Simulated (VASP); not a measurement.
# PIr2 (Fm-3m) in VASP: notebook

The runs below take PIr2 through single point, relaxation of cell and atoms, with PBEsol.

Everything below comes from runs of VASP 6.6.1. Logs are shortened: lines on timing, memory, paths and dates and some standing lists are left out, and cuts for length are marked.

### Step 1. The cell of the first run

It takes space group Fm-3m (No. 225, cubic). The conventional cell has a = 5.533 Å, b = 5.533 Å, c = 5.533 Å, α = 90.00°, β = 90.00°, γ = 90.00°. Within 3.2 Å of P (site symmetry m-3m) lie 8 Ir at 2.40 Å. Ir (site symmetry -43m) has 4 P at 2.40 Å and 6 Ir at 2.77 Å within 3.2 Å.

### Step 2. Single point, PBEsol

Contents of INCAR:

```
  PREC = Accurate
  ENCUT = 500
  EDIFF = 1E-6
  ISMEAR = -1
  SIGMA = 0.05
  LREAL = F
  LASPH = T
  NELM = 120
  ALGO = Normal
  ISIF = 2
  LWAVE = F
  LCHARG = T
  GGA = PS
  LELF = T
  LVHAR = T
  NBANDS = 18
  GGA_COMPAT = F
```

Contents of KPOINTS:

```
regular mesh
0
Gamma
  12 12 12
```

Contents of POSCAR:

```
PIr2
1.0
    0.0000000000      2.7663397876      2.7663397876
    2.7663397876      0.0000000000      2.7663397876
    2.7663397876      2.7663397876      0.0000000000
P Ir
1 2
Direct
    0.0000000000      0.0000000000      0.0000000000
    0.2500000000      0.2500000000      0.2500000000
    0.7500000000      0.7500000000      0.7500000000
```

Potentials or basis: VASP PAW PBE potentials, release 64 (P, Ir).

Command:

```
> cat potpaw_PBE.64/P/POTCAR potpaw_PBE.64/Ir/POTCAR > POTCAR
> mpirun -np 1 vasp_std > vasp.out
```

OUTCAR:

```text
PREC = Accurate
   ENCUT = 500
   EDIFF = 1E-6
   ISMEAR = -1
   LREAL = F
   LASPH = T
   NELM = 120
   ISIF = 2
   GGA = PS

 ion  position               nearest neighbor table
   1  0.000  0.000  0.000-   3 2.40   3 2.40   3 2.40   2 2.40   3 2.40   2 2.40   2 2.40   2 2.40

   2  0.250  0.250  0.250-   1 2.40   1 2.40   1 2.40   1 2.40   3 2.77   3 2.77   3 2.77   3 2.77
                             3 2.77   3 2.77
   3  0.750  0.750  0.750-   1 2.40   1 2.40   1 2.40   1 2.40   2 2.77   2 2.77   2 2.77   2 2.77
                             2 2.77   2 2.77

  LATTYP: Found a face centered cubic cell.
 ALAT       =     5.5326795752

  Lattice vectors:

 A1 = (   0.0000000000,   2.7663397876,   2.7663397876)
 A2 = (   2.7663397876,   0.0000000000,   2.7663397876)
 A3 = (   2.7663397876,   2.7663397876,   0.0000000000)

Analysis of symmetry for initial positions (statically):
=====================================================================
 Subroutine PRICEL returns:
 Original cell was already a primitive cell.

 Routine SETGRP: Setting up the symmetry group for a
 face centered cubic supercell.

 Subroutine GETGRP returns: Found 48 space group operations
 (whereof 48 operations were pure point group operations)
 out of a pool of 48 trial point group operations.

The static configuration has the point symmetry O_h .

Analysis of symmetry for dynamics (positions and initial velocities):
=====================================================================
 Subroutine PRICEL returns:
 Original cell was already a primitive cell.

 Routine SETGRP: Setting up the symmetry group for a
 face centered cubic supercell.

 Subroutine GETGRP returns: Found 48 space group operations
 (whereof 48 operations were pure point group operations)
 out of a pool of 48 trial point group operations.

The dynamic configuration has the point symmetry O_h .

 Subroutine INISYM returns: Found 48 space group operations
 (whereof 48 operations are pure point group operations),
 and found     1 'primitive' translations

----------------------------------------------------------------------------------------

                                     Primitive cell

  volume of cell :      42.3396

  direct lattice vectors                    reciprocal lattice vectors
     0.000000000  2.766339788  2.766339788    -0.180744246  0.180744246  0.180744246
     2.766339788  0.000000000  2.766339788     0.180744246 -0.180744246  0.180744246
     2.766339788  2.766339788  0.000000000     0.180744246  0.180744246 -0.180744246

  length of vectors
     3.912195246  3.912195246  3.912195246     0.313058218  0.313058218  0.313058218

  position of ions in fractional coordinates (direct lattice)
     0.000000000  0.000000000  0.000000000
     0.250000000  0.250000000  0.250000000
     0.750000000  0.750000000  0.750000000

  ion indices of the primitive-cell ions
   primitive index   ion index
                 1           1
                 2           2
                 3           3

----------------------------------------------------------------------------------------

 KPOINTS: regular mesh

Automatic generation of k-mesh.
 Grid dimensions read from file:
 generate k-points for:   12   12   12

 Generating k-lattice:

  Cartesian coordinates                     Fractional coordinates (reciprocal lattice)
    -0.015062021  0.015062021  0.015062021     0.083333333  0.000000000  0.000000000
     0.015062021 -0.015062021  0.015062021     0.000000000  0.083333333  0.000000000
     0.015062021  0.015062021 -0.015062021     0.000000000  0.000000000  0.083333333

  Length of vectors
     0.026088185  0.026088185  0.026088185

  Shift w.r.t. Gamma in fractional coordinates (k-lattice)
     0.000000000  0.000000000  0.000000000

 Subroutine IBZKPT returns following result:
 ===========================================

 Found     72 irreducible k-points:

 Following reciprocal coordinates:
            Coordinates               Weight
  0.000000  0.000000  0.000000      1.000000
  0.083333  0.000000  0.000000      8.000000
  0.166667  0.000000  0.000000      8.000000
  0.250000  0.000000  0.000000      8.000000
  0.333333  0.000000  0.000000      8.000000
  0.416667  0.000000  0.000000      8.000000
[... 16 lines left out ...]
  0.500000  0.166667  0.000000     24.000000
 -0.416667  0.166667  0.000000     24.000000
 [... further k-points ...]
   k-points           NKPTS =     72   k-points in BZ     NKDIM =     72   number of bands    NBANDS=     18
   number of dos      NEDOS =    301   number of ions     NIONS =      3
   total plane-waves  NPLWV =  27000
   dimension x,y,z NGX =    30 NGY =   30 NGZ =   30
   dimension x,y,z NGXF=    60 NGYF=   60 NGZF=   60
   ions per type =               1   2
   NGX,Y,Z   is equivalent  to a cutoff of  12.75, 12.75, 12.75 a.u.
   NGXF,Y,Z  is equivalent  to a cutoff of  25.50, 25.50, 25.50 a.u.
 SYSTEM =  unknown system
   PREC   = accura    normal or accurate (medium, high low for compatibility)
   ISTART =      0    job   : 0-new  1-cont  2-samecut
   ICHARG =      2    charge: 1-file 2-atom 10-const
   ISPIN  =      1    spin polarized calculation?
   LNONCOLLINEAR =      F non collinear calculations
   LSORBIT =      F    spin-orbit coupling
   LASPH  =      T    aspherical Exc in radial PAW
   ENCUT  =  500.0 eV  36.75 Ry    6.06 a.u.   7.13  7.13  7.13*2*pi/ulx,y,z
   NELM   =    120;   NELMIN=  2; NELMDL= -5     # of ELM steps
   EDIFF  = 0.1E-05   stopping-criterion for ELM
   LREAL  =      F    real-space projection
   EDIFFG = 0.1E-04   stopping-criterion for IOM
   NSW    =      0    number of steps for IOM
   IBRION =     -1    ionic relax: 0-MD 1-quasi-New 2-CG
   NFREE  =      0    steps in history (QN), initial steepest desc. (CG)
   ISIF   =      2    stress and relaxation
   ISYM   =      2    0-nonsym 1-usesym 2-fastsym
   POTIM  = 0.5000    time-step for ionic-motion
   TEBEG  =    0.0;   TEEND  =   0.0 temperature during run
   PSTRESS=    0.0 pullay stress
   NELECT =      23.0000    total number of electrons
   NUPDOWN=      -1.0000    fix difference up-down
   EMIN   =  10.00;   EMAX   =-10.00  energy-range for DOS
   EFERMI =   0.00;   METHOD = LEGACY
   ISMEAR =    -1;   SIGMA  =   0.05  broadening in eV -4-tet -1-fermi 0-gaus
   EFERMI_NEDOS =   21; number of points for ismear=-14 and -15
   IALGO  =     38    algorithm
   IMIX   =      4    mixing-type and parameters
     AMIX     =   0.40;   BMIX     =  1.00
     AMIX_MAG =   1.60;   BMIX_MAG =  1.00
  volume/ion in A,a.u.               =      14.11        95.24
  Fermi-wavevector in a.u.,A,eV,Ry     =   1.335781  2.524260 24.277023  1.784311
  Thomas-Fermi vector in A             =   2.464459
   LORBIT       =      0    0 simple, 1 ext, 2 COOP (PROOUT), +10 PAW based schemes
   GGA     = PS    functional components
   LHFCALC =     F    Hartree Fock is set to
   AEXX    =    0.0000 exact exchange contribution
   IVDW    =     0    specifies the selected vdW correction
   LEPSILON=     F    determine dielectric tensor
   LRPA    =     F    only Hartree local field effects (RPA)
 non-spin polarized calculation
  energy-cutoff  :      500.00
  volume of cell :       42.34
 maximum number of plane-waves:      1090
 NGX is ok and might be reduce to    30
   NGX = 15   NGY = 15   NGZ = 15

 number of electron      23.0000001 magnetization

 Free energy of the ion-electron system (eV)
  ---------------------------------------------------
  ext. energy  EPLUGINS =         0.00000000
  ---------------------------------------------------
  free energy    TOTEN  =       -26.71602059 eV

  energy without entropy =      -26.70841051  energy(sigma->0) =      -26.71221555

 E-fermi :   9.8543     XC(G=0): -13.0954

 val. band max:        9.8252641621   @ k =   0.1667   0.0833   0.0000
 cond. band min:       9.9012879839   @ k =   0.4167   0.1667   0.0833
 fundamental gap:      0.0760238218
 Fermi energy:         9.8542895327

 k-point     1 :       0.0000    0.0000    0.0000
  band No.  band energies     occupation
      1      -4.6835      2.00000
      2       2.2191      2.00000
      3       2.2191      2.00000
      4       2.2191      2.00000
      5       3.8632      2.00000
      6       3.8632      2.00000
[... 10 lines left out ...]
     17      14.8245      0.00000
     18      14.8245      0.00000

 k-point     2 :       0.0833    0.0000    0.0000
  band No.  band energies     occupation
      1      -4.5945      2.00000
      2       2.1794      2.00000
      3       2.2787      2.00000
      4       2.2787      2.00000
      5       3.9417      2.00000
      6       3.9417      2.00000
[... 10 lines left out ...]
     17      15.3392      0.00000
     18      15.3392      0.00000

 k-point     3 :       0.1667    0.0000    0.0000
  band No.  band energies     occupation
      1      -4.3407      2.00000
      2       2.0891      2.00000
      3       2.4509      2.00000
      4       2.4509      2.00000
      5       4.1758      2.00000
      6       4.1758      2.00000
[... 10 lines left out ...]
     17      16.2560      0.00000
     18      16.2560      0.00000

 k-point     4 :       0.2500    0.0000    0.0000
  band No.  band energies     occupation
      1      -3.9654      2.00000
      2       2.0075      2.00000
      3       2.7139      2.00000
      4       2.7139      2.00000
      5       4.5599      2.00000
      6       4.5599      2.00000
[... 375 lines left out ...]
      4       3.5568      2.00000
      5       5.0516      2.00000
      6       5.3471      2.00000
[... 10 lines left out ...]
     17      17.8298      0.00000
     18      18.2410      0.00000

 k-point    23 :       0.5000    0.1667    0.0000
  band No.  band energies     occupation
      1      -2.9963      2.00000
      2       1.9476      2.00000
      3       3.1366      2.00000
      4       3.6718      2.00000
      5       5.4680      2.00000
      6       5.5922      2.00000
[... 10 lines left out ...]
     17      18.2364      0.00000
     18      18.5769      0.00000

 k-point    24 :      -0.4167    0.1667    0.0000
  band No.  band energies     occupation
      1      -2.9602      2.00000
      2       2.1443      2.00000
      3       3.0167      2.00000
      4       3.5628      2.00000
      5       5.4026      2.00000
      6       6.1093      2.00000
[... 10 lines left out ...]
     17      18.6137      0.00000
     18      18.9324      0.00000

 [... further k-points ...]
[... 5 lines left out ...]
  --------------------------------------------------------------------------------------
  -------------------------------------------------------------------------------------
  Total        0.3171699      0.3171699      0.3171699      0.0000000      0.0000000     -0.0000000
  in kB       12.0020651     12.0020651     12.0020651      0.0000000      0.0000000     -0.0000000
  external PRESSURE =      12.0020651 kB  Pullay stress =       0.0000000 kB

 VOLUME and BASIS-vectors are now :
 -----------------------------------------------------------------------------
  energy-cutoff  :      500.00
  volume of cell :       42.34
      direct lattice vectors                 reciprocal lattice vectors
     0.000000000  2.766339788  2.766339788    -0.180744246  0.180744246  0.180744246
     2.766339788  0.000000000  2.766339788     0.180744246 -0.180744246  0.180744246
     2.766339788  2.766339788  0.000000000     0.180744246  0.180744246 -0.180744246

 POSITION                                       TOTAL-FORCE (eV/Angst)
 -----------------------------------------------------------------------------------
      0.00000      0.00000      0.00000         0.000000     -0.000000     -0.000000
      1.38317      1.38317      1.38317        -0.000000     -0.000000     -0.000000
      4.14951      4.14951      4.14951         0.000000      0.000000      0.000000
 -----------------------------------------------------------------------------------
    total drift:                               -0.000000      0.000000      0.000000

  FREE ENERGIE OF THE ION-ELECTRON SYSTEM (eV)
  ---------------------------------------------------
  free  energy   TOTEN  =       -26.7160205927 eV

  energy  without entropy=      -26.7084105056  energy(sigma->0) =      -26.71221555
```

It took 62 s on 1 thread of Intel Xeon 8481C, shared host; peak memory 0.2 GiB.

What came out:

```yaml
Free_energy: -26.7160 eV
Pressure: 1.2 GPa
Band_gap_on_the_k_mesh: zero (an odd number of electrons rules out a gap without spin polarisation)
```

Levels at points of the mesh, in eV from the Fermi level:
| k point | band 10 | band 11 | band 12 | band 13 | band 14 | band 15 |
| --- | --- | --- | --- | --- | --- | --- |
| (0.00, 0.00, 0.00) | 0.42 | 1.62 | 1.62 | 4.45 | 4.45 | 4.45 |
| (0.50, 0.00, 0.00) | -2.64 | -2.64 | -2.53 | 3.79 | 4.43 | 4.43 |
| (0.50, 0.50, 0.00) | -0.90 | -0.90 | -0.07 | 1.47 | 1.73 | 5.43 |

Caveat: the PAW data sets were made with another functional, which shifts forces and pressure a little; spin-orbit coupling is left out, which moves the levels of the heavy elements.

### Step 3. Relaxation of cell and atoms, PBEsol

Contents of INCAR:

```
SYSTEM = PIr2
  PREC = Accurate
  ENCUT = 500
  EDIFF = 1E-7
  ISMEAR = -1
  SIGMA = 0.05
  LREAL = .False.
  LASPH = .True.
  NELM = 120
  ALGO = Normal
  ISIF = 3
  LWAVE = .False.
  LCHARG = .False.
  GGA = PS
  IBRION = 2
  NSW = 100
  EDIFFG = -0.002
  GGA_COMPAT = .False.
  NELMIN = 4
```

Contents of KPOINTS:

```
Automatic mesh
0
Gamma
  12 12 12
  0 0 0
```

Contents of POSCAR:

```
PIr2
1.0
    0.0000000000      2.7675000000      2.7675000000
    2.7675000000      0.0000000000      2.7675000000
    2.7675000000      2.7675000000      0.0000000000
P Ir
1 2
Direct
    0.0000000000      0.0000000000      0.0000000000
    0.2500000000      0.2500000000      0.2500000000
    0.7500000000      0.7500000000      0.7500000000
```

Potentials or basis: VASP PAW PBE potentials, release 64 (P, Ir).

Command:

```
> cat potpaw_PBE.64/P/POTCAR potpaw_PBE.64/Ir/POTCAR > POTCAR
> mpirun -np 1 vasp_std > vasp.out
```

OUTCAR:

```text
SYSTEM = PIr2
   PREC = Accurate
   ENCUT = 500
   EDIFF = 1E-7
   ISMEAR = -1
   LREAL = .False.
   LASPH = .True.
   NELM = 120
   ISIF = 3
   GGA = PS
   IBRION = 2
   NSW = 100
   EDIFFG = -0.002
   NELMIN = 4

 ion  position               nearest neighbor table
   1  0.000  0.000  0.000-   3 2.40   3 2.40   3 2.40   2 2.40   3 2.40   2 2.40   2 2.40   2 2.40

   2  0.250  0.250  0.250-   1 2.40   1 2.40   1 2.40   1 2.40   3 2.77   3 2.77   3 2.77   3 2.77
                             3 2.77   3 2.77
   3  0.750  0.750  0.750-   1 2.40   1 2.40   1 2.40   1 2.40   2 2.77   2 2.77   2 2.77   2 2.77
                             2 2.77   2 2.77

  LATTYP: Found a face centered cubic cell.
 ALAT       =     5.5350000000

  Lattice vectors:

 A1 = (   0.0000000000,   2.7675000000,   2.7675000000)
[... 268 lines left out ...]
 fundamental gap:      0.0767349982
 Fermi energy:         9.7938955187

 k-point     1 :       0.0000    0.0000    0.0000
  band No.  band energies     occupation
      1      -4.7082      2.00000
      2       2.1948      2.00000
      3       2.1948      2.00000
      4       2.1948      2.00000
      5       3.8366      2.00000
      6       3.8366      2.00000
      7       9.2473      1.99996
      8       9.2473      1.99996
      9       9.2473      1.99996
     10      10.2094      0.00049
     11      11.4034      0.00000
     12      11.4034      0.00000
     13      14.2210      0.00000
     14      14.2210      0.00000
[... 401 lines left out ...]
      2       2.1114      2.00000
      3       2.9842      2.00000
      4       3.5295      2.00000
      5       5.3694      2.00000
      6       6.0697      2.00000
      7       6.1342      2.00000
      8       6.5993      2.00000
      9       7.2198      2.00000
     10       7.7442      2.00000
     11       7.8427      2.00000
     12       8.5008      2.00000
     13      12.5575      0.00000
     14      13.1384      0.00000
     15      14.5722      0.00000

 [... further k-points ...]
[... 5 lines left out ...]
  --------------------------------------------------------------------------------------
  -------------------------------------------------------------------------------------
  Total        0.0008538      0.0008538      0.0008538      0.0000000      0.0000000     -0.0000000
  in kB        0.0321830      0.0321830      0.0321830      0.0000000      0.0000000     -0.0000000
  external PRESSURE =       0.0321830 kB  Pullay stress =       0.0000000 kB
[... 18 lines left out ...]
  FREE ENERGIE OF THE ION-ELECTRON SYSTEM (eV)
  ---------------------------------------------------
  free  energy   TOTEN  =       -26.7166472395 eV

  energy  without entropy=      -26.7089887426  energy(sigma->0) =      -26.71281799

 reached required accuracy - stopping structural energy minimisation
```

OSZICAR:

```text
N       E                     dE             d eps       ncg     rms          rms(c)
DAV:   1     0.191608465139E+03    0.19161E+03   -0.10136E+04  2160   0.138E+03
[... 26 lines left out ...]
DAV:   3    -0.267167265204E+02    0.44953E-03   -0.12125E-03  2721   0.308E-01    0.976E-02
DAV:   4    -0.267166483620E+02    0.78158E-04   -0.45276E-04  2377   0.112E-01    0.328E-02
DAV:   5    -0.267166445297E+02    0.38323E-05   -0.68025E-05  2826   0.870E-02    0.203E-02
DAV:   6    -0.267166464532E+02   -0.19235E-05   -0.10850E-05  2976   0.358E-02    0.785E-03
DAV:   7    -0.267166471578E+02   -0.70458E-06   -0.13033E-06  3077   0.126E-02    0.236E-03
DAV:   8    -0.267166472678E+02   -0.11003E-06   -0.68699E-08  1178   0.219E-03    0.852E-04
DAV:   9    -0.267166472395E+02    0.28364E-07   -0.61593E-08  1143   0.219E-03
   3 F= -.26716647E+02 E0= -.26712818E+02  d E =-.272989E-03
```

Run time: 1.9 min. Hardware: 1 thread of Intel Xeon 8481C, shared host; peak memory 0.2 GiB.

What came out:

```yaml
Free_energy: -26.7166 eV
Relaxed_volume: 14.17 Å³/atom
Relaxed_cell: a = 3.917 Å, b = 3.917 Å, c = 3.917 Å, α = 60.00°, β = 60.00°, γ = 60.00°
Space_group_after_relaxing_to_0.1_Å: Fm-3m (No. 225)
Energy_gained_by_relaxing: 0.1 meV/atom
Ionic_steps: 3
Pressure_after_relaxing: 0.0 GPa
Band_gap_on_the_k_mesh: zero (an odd number of electrons rules out a gap without spin polarisation)
```

Step by step:
| step | energy change (eV) | largest force (eV/Å) | pressure (GPa) | volume (Å³) |
| --- | --- | --- | --- | --- |
| 1 | 0.0000 | 0.0000 | 0.81 | 42.39 |
| 2 | 0.0021 | 0.0000 | -2.32 | 42.83 |
| 3 | -0.0003 | 0.0000 | 0.00 | 42.50 |

Final structure:
```cif
data_structure
_symmetry_space_group_name_H-M 'P 1'
_symmetry_Int_Tables_number 1
_cell_length_a 3.9172
_cell_length_b 3.9172
_cell_length_c 3.9172
_cell_angle_alpha 60.000
_cell_angle_beta 60.000
_cell_angle_gamma 60.000
_cell_volume 42.50
loop_
_atom_site_label
_atom_site_type_symbol
_atom_site_fract_x
_atom_site_fract_y
_atom_site_fract_z
_atom_site_occupancy
P1 P 0.00000 0.00000 0.00000 1
Ir1 Ir 0.25000 0.25000 0.25000 1
Ir2 Ir 0.75000 0.75000 0.75000 1
```

Levels at points of the mesh, in eV from the Fermi level:
```tsv
k point	band 9	band 10	band 11	band 12	band 13	band 14	band 15
(0.00, 0.00, 0.00)	-0.55	0.42	1.61	1.61	4.43	4.43	4.43
(0.50, 0.00, 0.00)	-2.82	-2.62	-2.62	-2.52	3.75	4.40	4.40
(0.50, 0.50, 0.00)	-2.44	-0.90	-0.90	-0.07	1.46	1.71	5.40
```

Caveat: the PAW data sets were made with another functional, which shifts forces and pressure a little; spin-orbit coupling is left out, which moves the levels of the heavy elements.

The gap in the log of VASP goes by the Fermi energy; the results here count the filled bands.